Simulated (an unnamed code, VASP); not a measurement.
# ZrO2 in two plane-wave programs, part 2 of 2

Wanted: the spread between two codes on one cell, functional and k mesh. The cell is a member of a volume series, scaled by 0.98 from a relaxed one, so a pressure remains.

VASP 6.6.1 and the unnamed code.

So far: The starting structure; VASP: zone-centre phonons, LDA, volume scaled by 0.98.

## (2) VASP: zone-centre phonons, LDA, volume scaled by 0.98 (continued)

Level of this step: LDA; plane waves and PAW (Zr_sv, O) (VASP).

Numbers of over 12 decimals in the logs are rounded to 6 here.

From OUTCAR (step 2):

```text
ion  position               nearest neighbor table
   1  0.000  0.000  0.000-   3 2.16   3 2.16   3 2.16   2 2.16   3 2.16   2 2.16   2 2.16   2 2.16

  LATTYP: Found a face centered cubic cell.
 ALAT       =     4.9971631202

 Subroutine GETGRP returns: Found 48 space group operations
 (whereof 48 operations were pure point group operations)

The static configuration has the point symmetry O_h .

 Found    104 irreducible k-points:

   k-points           NKPTS =    104   k-points in BZ     NKDIM =    104   number of bands    NBANDS=     18

   dimension x,y,z NGX =    28 NGY =   28 NGZ =   28
   dimension x,y,z NGXF=    56 NGYF=   56 NGZF=   56

   ENCUT  =  560.0 eV  41.16 Ry    6.42 a.u.   6.82  6.82  6.82*2*pi/ulx,y,z

   NELECT =      24.0000    total number of electrons

 k-points in reciprocal lattice and weights: Automatic mesh
   0.00000000  0.00000000  0.00000000       0.000
   0.07142857  0.00000000  0.00000000       0.003
   0.14285714  0.00000000  0.00000000       0.003
   0.21428571  0.00000000  0.00000000       0.003
   0.28571429  0.00000000  0.00000000       0.003
   0.35714286  0.00000000  0.00000000       0.003
   0.42857143  0.00000000  0.00000000       0.003
   0.50000000  0.00000000  0.00000000       0.001
   0.07142857  0.07142857  0.00000000       0.002
[...]
-0.28571429  0.42857143  0.21428571       0.009
  -0.28571429  0.50000000  0.21428571       0.004

 average (electrostatic) potential at core
       1 -74.7256       2 -67.0687       3 -67.0687

  Total        1.1089395      1.1089395      1.1089395      0.0000000     -0.0000000      0.0000000
  in kB       56.9518537     56.9518537     56.9518537      0.0000000     -0.0000000      0.0000000
  external PRESSURE =      56.9518537 kB  Pullay stress =       0.0000000 kB

  energy-cutoff  :      560.00
  volume of cell :       31.20
      direct lattice vectors                 reciprocal lattice vectors
     0.000000000  2.498581560  2.498581560    -0.200113540  0.200113540  0.200113540
     2.498581560  0.000000000  2.498581560     0.200113540 -0.200113540  0.200113540
     2.498581560  2.498581560  0.000000000     0.200113540  0.200113540 -0.200113540

 POSITION                                       TOTAL-FORCE (eV/Angst)
 -----------------------------------------------------------------------------------
      0.00000      0.00000      0.00000         0.000000      0.000000      0.000000
      1.24929      1.24929      1.24929         0.000000      0.000000     -0.000000
      3.74787      3.74787      3.74787        -0.000000     -0.000000      0.000000
 -----------------------------------------------------------------------------------
    total drift:                                0.000000      0.000000      0.000000

 MACROSCOPIC STATIC DIELECTRIC TENSOR (including local field effects in DFT)
 ------------------------------------------------------
           5.799622    -0.000000    -0.000000
          -0.000000     5.799622    -0.000000
           0.000000     0.000000     5.799622
 ------------------------------------------------------

 PIEZOELECTRIC TENSOR (including local field effects)  for field in x, y, z        (C/m^2)
          XX          YY          ZZ          XY          YZ          ZX
  --------------------------------------------------------------------------------
  x     0.00000     0.00000     0.00000     0.00000     0.00000     0.00000
  y     0.00000     0.00000     0.00000     0.00000     0.00000     0.00000
  z     0.00000     0.00000     0.00000     0.00000     0.00000     0.00000

 BORN EFFECTIVE CHARGES (including local field effects) (in |e|, cummulative output)
 ---------------------------------------------------------------------------------
 ion    1
    1     5.74802     0.00000     0.00000
    2     0.00000     5.74802     0.00000
    3     0.00000     0.00000     5.74802
 ion    2
    1    -2.87401     0.00000     0.00000
    2     0.00000    -2.87401     0.00000
    3     0.00000     0.00000    -2.87401
 ion    3
    1    -2.87401     0.00000     0.00000
    2     0.00000    -2.87401     0.00000
    3     0.00000     0.00000    -2.87401

 Eigenvectors and eigenvalues of the dynamical matrix
 ----------------------------------------------------

   1 f  =   17.955042 THz   112.814857 2PiTHz  598.915740 cm-1    74.256054 meV
             X         Y         Z           dx          dy          dz
      0.000000  0.000000  0.000000     0.000000   -0.000000   -0.000000
      1.249291  1.249291  1.249291    -0.707106    0.000817   -0.000000
      3.747872  3.747872  3.747872     0.707106   -0.000817   -0.000000

   2 f  =   17.955042 THz   112.814857 2PiTHz  598.915740 cm-1    74.256054 meV
             X         Y         Z           dx          dy          dz
      0.000000  0.000000  0.000000    -0.000000   -0.000000    0.000000
      1.249291  1.249291  1.249291    -0.000000   -0.000000   -0.707107
      3.747872  3.747872  3.747872     0.000000    0.000000    0.707107

   3 f  =   17.955042 THz   112.814857 2PiTHz  598.915740 cm-1    74.256054 meV
             X         Y         Z           dx          dy          dz
      0.000000  0.000000  0.000000     0.000000   -0.000000    0.000000
      1.249291  1.249291  1.249291     0.000817    0.707106   -0.000000
      3.747872  3.747872  3.747872    -0.000817   -0.707106    0.000000

   4 f  =    8.647226 THz    54.332124 2PiTHz  288.440417 cm-1    35.762038 meV
             X         Y         Z           dx          dy          dz
      0.000000  0.000000  0.000000     0.502017    0.088151    0.011751
      1.249291  1.249291  1.249291    -0.598980   -0.105177   -0.014020
      3.747872  3.747872  3.747872    -0.598980   -0.105177   -0.014020

   5 f  =    8.647226 THz    54.332124 2PiTHz  288.440417 cm-1    35.762038 meV
             X         Y         Z           dx          dy          dz
      0.000000  0.000000  0.000000    -0.050210    0.225348    0.454562
      1.249291  1.249291  1.249291     0.059907   -0.268873   -0.542360
      3.747872  3.747872  3.747872     0.059907   -0.268873   -0.542360

   6 f  =    8.647226 THz    54.332124 2PiTHz  288.440417 cm-1    35.762038 meV
             X         Y         Z           dx          dy          dz
      0.000000  0.000000  0.000000     0.073401   -0.448751    0.230574
      1.249291  1.249291  1.249291    -0.087578    0.535426   -0.275109
      3.747872  3.747872  3.747872    -0.087578    0.535426   -0.275109

   7 f/i=    0.002363 THz     0.014845 2PiTHz    0.078808 cm-1     0.009771 meV
             X         Y         Z           dx          dy          dz
      0.000000  0.000000  0.000000     0.002344    0.006414   -0.860247
      1.249291  1.249291  1.249291     0.000982    0.002688   -0.360495
      3.747872  3.747872  3.747872     0.000982    0.002688   -0.360495

   8 f/i=    0.002363 THz     0.014845 2PiTHz    0.078808 cm-1     0.009771 meV
             X         Y         Z           dx          dy          dz
      0.000000  0.000000  0.000000     0.835533    0.204794    0.003804
      1.249291  1.249291  1.249291     0.350138    0.085821    0.001594
      3.747872  3.747872  3.747872     0.350138    0.085821    0.001594

   9 f/i=    0.002363 THz     0.014845 2PiTHz    0.078808 cm-1     0.009771 meV
             X         Y         Z           dx          dy          dz
      0.000000  0.000000  0.000000     0.204816   -0.835517   -0.005671
      1.249291  1.249291  1.249291     0.085830   -0.350132   -0.002377
      3.747872  3.747872  3.747872     0.085830   -0.350132   -0.002377

 MACROSCOPIC STATIC DIELECTRIC TENSOR IONIC CONTRIBUTION
 ------------------------------------------------------
          26.427455    -0.000000     0.000000
          -0.000000    26.427455    -0.000000
           0.000000    -0.000000    26.427455
 ------------------------------------------------------

 ELASTIC MODULI CONTR FROM IONIC RELAXATION (kBar)
 Direction    XX          YY          ZZ          XY          YZ          ZX
 --------------------------------------------------------------------------------
 XX          -0.0000     -0.0000      0.0000     -0.0000      0.0000      0.0000
 YY          -0.0000     -0.0000     -0.0000      0.0000      0.0000      0.0000
 ZZ           0.0000     -0.0000     -0.0000      0.0000     -0.0000      0.0000
 XY          -0.0000      0.0000      0.0000   -409.9687      0.0000     -0.0000
 YZ           0.0000      0.0000     -0.0000      0.0000   -409.9687     -0.0000
 ZX           0.0000      0.0000      0.0000     -0.0000     -0.0000   -409.9687
 --------------------------------------------------------------------------------

 PIEZOELECTRIC TENSOR IONIC CONTR  for field in x, y, z        (C/m^2)
          XX          YY          ZZ          XY          YZ          ZX
  --------------------------------------------------------------------------------
  x    -0.00000     0.00000    -0.00000     0.00000     0.00000    -0.00000
  y     0.00000    -0.00000     0.00000    -0.00000    -0.00000     0.00000
  z     0.00000    -0.00000    -0.00000     0.00000    -0.00000     0.00000
```

## (3) the unnamed code: zone-centre phonons, LDA, volume scaled by 0.98

The unnamed code runs on its default PAW (the set named soft_2) files.

The same cell, functional (in two slightly different forms) and mesh now go to the unnamed code, which takes its cutoff from its data sets.

Input file input.yaml:

```yaml
crystal:
  lattice:
    - [0.0, 2.4985815601, 2.4985815601]
    - [2.4985815601, 0.0, 2.4985815601]
    - [2.4985815601, 2.4985815601, 0.0]
  atoms:
    - { symbol: Zr, position: [0.0, 0.0, 0.0] }
    - { symbol: O, position: [0.25, 0.25, 0.25] }
    - { symbol: O, position: [0.75, 0.75, 0.75] }
hamiltonian:
  xc: lda
  pseudopotentials: { kind: paw }
kpoints:
  mp_grid: { grid: [14, 14, 14] }
scf:
  occupations: { method: fixed }
phonons:
  method: dfpt
  qpoints: [[0, 0, 0]]
  dielectric: true
  rigid_motions: translations
```

Started as:

```
dft run input.yaml --threads 4 --pin off --max-ram 9216MiB --backend cpu --events-out ev --progress --plain --runs-dir out
```

Log:

```text
Engine: dft, aarch64-unknown-linux-gnu
Pseudopotentials: kind: paw
Pseudopotential: Zr, paw, valence charge 12, recommended cutoff 420 eV (normal), Zr.paw
Pseudopotential: O, paw, valence charge 6, recommended cutoff 420 eV (normal), O.paw
Functional definition: SPW92
  exchange = slater_x
  correlation = pw_c
Crystal: 3 atoms, lattice volume = 31.197 Å³
Basis set: ecut = 420 eV, 609 PW (Γ), exchange–correlation on 48×48×48 points (8 copies of the dense FFT grid, shifted against one another)
Bands: 16, of which v1, the nominal top of the filled ones, is band 12 counted from 1 (11 counted from 0)
Symmetry: 48 space group operations
k-points: 428 of 2744 (irreducible under 4 space group operations, time reversal used)
Non-local potential: Zr, projectors of the file, l = 0: 3, l = 1: 2, l = 2: 2, l = 3: 2
Non-local potential: O, projectors of the file, l = 0: 2, l = 1: 2, l = 2: 1
PAW form: soft (Blöchl's): semilocal exchange-correlation on the pseudo side does not see the compensation charge
PAW frozen core: Zr, regenerated for the run's functional, and the local potential with it (the file was generated under x = pbe(κ = 0.804, μ = 0.219515), c = pbe(β = 0.066725))
PAW frozen core: O, regenerated for the run's functional, and the local potential with it (the file was generated under x = pbe(κ = 0.804, μ = 0.219515), c = pbe(β = 0.066725))
PAW one-centre angular grid: Zr, 590 points (default); XC on 64 Gauss nodes
PAW one-centre angular grid: O, 110 points (default); XC on 64 Gauss nodes
Initial density: superposition of atomic densities (neutral atoms: chi_scale 0, normalization atom), corrected by the library's trained network
Initial wavefunctions: pseudopotential atomic-orbital guess
Functional: x = slater, c = lda
SCF iter   1: F=—  HF=-5193.561729 eV  |F-HF|=—  |Δ(HF+E_count)|=         —  Δρ=1.68e-2  dr2=7.60e-2  ethr=1.77e-3  ⟨swp⟩=4.0  Hψ=30081  notcnv=0  defer=854
preconditioner: auto → none  [insulator: Δε(μ)=3.169 eV  Ē_g=17.445 eV  n_scr=14 (ndim 8)  ℏωp=31.2 eV  f_vac=0.020  ε∞_Penn≈4.2]
SCF iter   2: F=—  HF=-5193.552091 eV  |F-HF|=—  |Δ(HF+E_count)|=   9.64e-3  Δρ=1.22e-2  dr2=3.52e-2  ethr=3.17e-4  ⟨swp⟩=2.0  Hψ=14320  notcnv=0  defer=856
SCF iter   3: F=—  HF=-5193.542422 eV  |F-HF|=—  |Δ(HF+E_count)|=   9.67e-3  Δρ=2.42e-3  dr2=7.32e-4  ethr=1.47e-4  ⟨swp⟩=2.0  Hψ=10396  notcnv=0  defer=856
SCF iter   4: F=—  HF=-5193.542233 eV  |F-HF|=—  |Δ(HF+E_count)|=   1.89e-4  Δρ=3.43e-4  dr2=1.58e-5  ethr=3.05e-6  ⟨swp⟩=2.4  Hψ=11772  notcnv=0  defer=856
SCF iter   5: F=—  HF=-5193.542231 eV  |F-HF|=—  |Δ(HF+E_count)|=   2.14e-6  Δρ=2.67e-5  dr2=1.77e-7  ethr=6.58e-8  ⟨swp⟩=2.7  Hψ=11229  notcnv=0  defer=8
SCF iter   6: F=—  HF=-5193.542230 eV  |F-HF|=—  |Δ(HF+E_count)|=   2.71e-8  Δρ=5.97e-6  dr2=6.40e-9  ethr=7.36e-10  ⟨swp⟩=2.1  Hψ=10699  notcnv=0
SCF iter   7: F=—  HF=-5193.542230 eV  |F-HF|=—  |Δ(HF+E_count)|=  9.49e-10  Δρ=8.91e-7  dr2=1.30e-10  ethr=2.67e-11  ⟨swp⟩=2.6  Hψ=11039  notcnv=0
SCF iter   8: F=-5193.542230 eV  HF=-5193.542230 eV  |F-HF|=1.82e-12  |Δ(HF+E_count)|=  1.73e-11  Δρ=4.90e-8  dr2=3.27e-13  ethr=1.00e-12  ⟨swp⟩=6.9  Hψ=37456  notcnv=0
SCF 1 converged in 8 iterations: F = -5193.542230 eV  dr2 = 3.27e-13
  greatest PAW one-centre occupation: 0.997 electrons in one spin orbital (limit 2), on the Zr atom at site 0 (counted from 0), in its partial waves of l = 0
NSCF: frozen V_eff on 2 k-points
DFPT response loops at Γ: preconditioner auto → none (the input reference at scf.mixing.eps_inf says where Resta's filter doesn't serve); β = 0.50; Broyden in place of MSR1
SCF converged after 8 iterations
Free energy (F): -5193.542230 eV
Harris-Foulkes:  -5193.542230 eV  (|F-HF|=1.82e-12)
Internal energy: -5193.542230 eV  (E = F + TS)
E sigma→0 (E₀):  -5193.542230 eV
Fermi energy:    12.708618 eV
--- Per-component energies (eV) ---
  E_band       = -45.829730
  E_kinetic    = 690.214438
  E_local      = -1100.756520  (includes V_loc(G=0)·N_el)
  E_nonlocal   = 179.366367
  E_hartree    = 361.614534
  E_xc         = -309.298305
  E_vxc        = -382.048709  (∫ρ·V_xc dr)
  E_paw        = -3142.597765  (= ΣΔE_a)
  E_vpaw       = -155.839472  (= ΣTr[D̂ρ^β])
  E_aug_tail   = 0.005087  (compensation charges beyond the density's cutoff)
  E_ewald      = -1872.654311
  E_core_change = 0.564244  (= ΣΔE_core)
  E_smearing   = -0.000000  (= −TS)
  E_closure    = 0.000000  (closes the sum)
  Σ components = -5193.542230   (vs F -5193.542230, Δ=0.00e0)
--- Band table (eV; the first three rows and the last of 428) ---
  k-point 0: bands = [... 8 lower, 7.0992, 12.1460, 12.1460, 12.1460, 16.1013, 16.1013, 19.4977, 22.7829]
  k-point 1: bands = [... 8 lower, 7.2611, 12.0136, 12.0332, 12.0332, 16.2238, 16.2238, 19.6792, 22.5463]
  k-point 2: bands = [... 8 lower, 7.7069, 11.6734, 11.7616, 11.7616, 16.5109, 16.5109, 20.0420, 22.0836]
  k-point 427: bands = [... 8 lower, 10.0400, 10.2537, 11.3537, 12.3729, 17.2362, 17.4694, 19.4983, 19.6332]
--- Phonons (Γ-DFPT): 2 representative perturbations + reference, on 428 of 2744 k-points (Σ response iterations 6) ---
  k mesh reduced under 4 symmetry operations, with k and −k counted as one. Each operation leaves every solved perturbation unchanged. A smaller set is not considered because the run solves the response to a homogeneous field
  ASR residual: 3.433e-5 → 0.000e0 eV/Å²; symmetrization residual: 7.704e-7 eV/Å²
  ASR residual per site (eV/Å²): 4.79e-7 3.43e-5 3.43e-5
  Γ frequencies (cm⁻¹): 0.00 0.00 0.00 284.37 284.37 284.37 596.39 596.39 596.39
  ε∞ (high-frequency dielectric tensor):
        5.789952    -0.000000     0.000000
        0.000000     5.789952     0.000000
        0.000000     0.000000     5.789952
  ε⁰ (static dielectric tensor: ions relaxed, cell fixed):
       32.966032    -0.000000     0.000000
       -0.000000    32.966032     0.000000
        0.000000     0.000000    32.966032
  ε⁰ − ε∞ (ionic part):
       27.176079    -0.000000     0.000000
       -0.000000    27.176079     0.000000
        0.000000     0.000000    27.176079
  softest optical mode at Γ: 284.37 cm⁻¹; the repairs (sum rule, projections) moved no ω² at Γ by more than (0.84 cm⁻¹)²
  Born effective charges Z* (e; rows j = field, columns β = displacement):
    site 0:
         5.74500   -0.00000   -0.00000
        -0.00000    5.74500   -0.00000
        -0.00000    0.00000    5.74500
    site 1:
        -2.87250    0.00000   -0.00000
        -0.00000   -2.87250   -0.00000
         0.00000   -0.00000   -2.87250
    site 2:
        -2.87250   -0.00000    0.00000
         0.00000   -2.87250    0.00000
        -0.00000   -0.00000   -2.87250
  Z* charge neutrality: 1.013e-6 e pre-enforcement
  k-mesh period / interband length: 49.5 Å / 1.42 Å = 34.72 at k = (0.0000, 0.0000, 0.0000), direct gap 3.955 eV — 14 or more, which is no proof of convergence
  optical modes at Γ without the LO–TO term, one row a degenerate level:
      ω (cm⁻¹)  modes    IR ((D/Å)²/amu)
        284.37      3            96.4321
        596.39      3             0.0000
  optical modes at Γ + LO–TO along q̂ = [1.0000, 0.0000, 0.0000]:
      ω (cm⁻¹)  modes    IR ((D/Å)²/amu)
        284.37      2            64.2881
        596.39      3             0.0000
        678.54      1            32.1440
  optical modes at Γ + LO–TO along q̂ = [0.0000, 1.0000, 0.0000]:
      ω (cm⁻¹)  modes    IR ((D/Å)²/amu)
        284.37      2            64.2881
        596.39      3             0.0000
        678.54      1            32.1440
  optical modes at Γ + LO–TO along q̂ = [0.0000, 0.0000, 1.0000]:
      ω (cm⁻¹)  modes    IR ((D/Å)²/amu)
        284.37      2            64.2881
        596.39      3             0.0000
        678.54      1            32.1440
--- Phonons (arbitrary-q DFPT): 1 explicit q-point ---
  q = [0, 0, 0] (of the zone-centre solve; hermiticity 1.00e-7, symmetrization 1.30e-8): -0.00 -0.00 0.00 284.37 284.37 284.37 596.39 596.39 596.39
  sum rule: each row above includes the acoustic sum rule's correction from the zone centre's row sums; it moved no ω² by more than (0.76 cm⁻¹)²
```

The job ended after 44 s (4 threads of Arm Neoverse N1, shared host; peak memory 1.1 GiB; 2.8 min of CPU time).

In the SCF lines HF is the Harris–Foulkes energy and dr2 the Hartree energy of the density residual, in eV; the loop may stop once dr2 is under the threshold and the program's other checks hold. Hψ counts applications of the Hamiltonian.

## (4) Side by side

Known differences besides the potentials themselves: the two LDA forms differ slightly; the cutoff is 420 eV in the unnamed code and 560 eV in VASP; VASP's log shows a relativistic correction to its local exchange, the unnamed code's none. Total energies have different zeros and are not compared.

Compared:

```tsv
quantity	unnamed code	VASP	difference
ε∞ xx	5.79	5.80	-0.17 %
ε∞ yy	5.79	5.80	-0.17 %
ε∞ zz	5.79	5.80	-0.17 %
Born charge of Zr1 (mean of the diagonal) (e)	5.75	5.75	0.00
Born charge of O2 (mean of the diagonal) (e)	-2.87	-2.87	0.00
optical mode 1 to 3 (cm⁻¹)	284.4	288.4	-1.41 %
optical mode 4 to 6 (cm⁻¹)	596.4	598.9	-0.42 %
```

Modes are paired by rising frequency and degeneracy, not by their patterns, so a pair may still set unlike modes beside each other.

## (5) Further runs

Further runs change the set-up of one program: the unnamed code's method, potentials or start, or VASP's data sets, cutoff or form of LDA. The table gives the unnamed code less VASP for each quantity, since a change that brings one quantity closer may part another.

```tsv
run	optical mode 1 to 3 (%)	optical mode 4 to 6 (%)
as above	-1.4	-0.42
The unnamed code's all-electron LAPW method	-1.7	-0.37
```

The further unnamed-code run took 3 min on 4 threads of Arm Neoverse N1, shared host.

## (6) Summary of results

| Property | Result |
| --- | --- |
| r.m.s. difference of the optical zone-centre modes, each program's sorted by frequency (zone-centre phonons, LDA, volume scaled by 0.98) | 3.4 cm⁻¹ |
| difference in optical mode 1 to 3 (zone-centre phonons, LDA, volume scaled by 0.98) | -1.4 % |

**Reading.** The r.m.s. difference of the optical zone-centre modes, each program's sorted by frequency is 3.4 cm⁻¹ (zone-centre phonons, LDA, volume scaled by 0.98). Among the rows given in per cent, the largest difference of the zone-centre phonons, LDA, volume scaled by 0.98 pair is in optical mode 1 to 3, -1.4 %. For zone-centre phonons, LDA, volume scaled by 0.98, no further run moves any of the tabulated differences by more than a quarter of its size. Such differences can come from data sets, numerical settings and the points named under the comparisons, not from the functional's error against experiment.

[Lines on the potential files, build, host, timing and source positions are cut from VASP's logs without a mark.]

[Logs are printed without paths, hosts, clocks, repeated set-up lines and the standing remarks that a program may print on its own settings, such as how far it seeks lower states.]

[Hosts, paths, dates, database ids (printed as entryN), source tags and the programs' standing remarks are cut or masked in the printed files.]
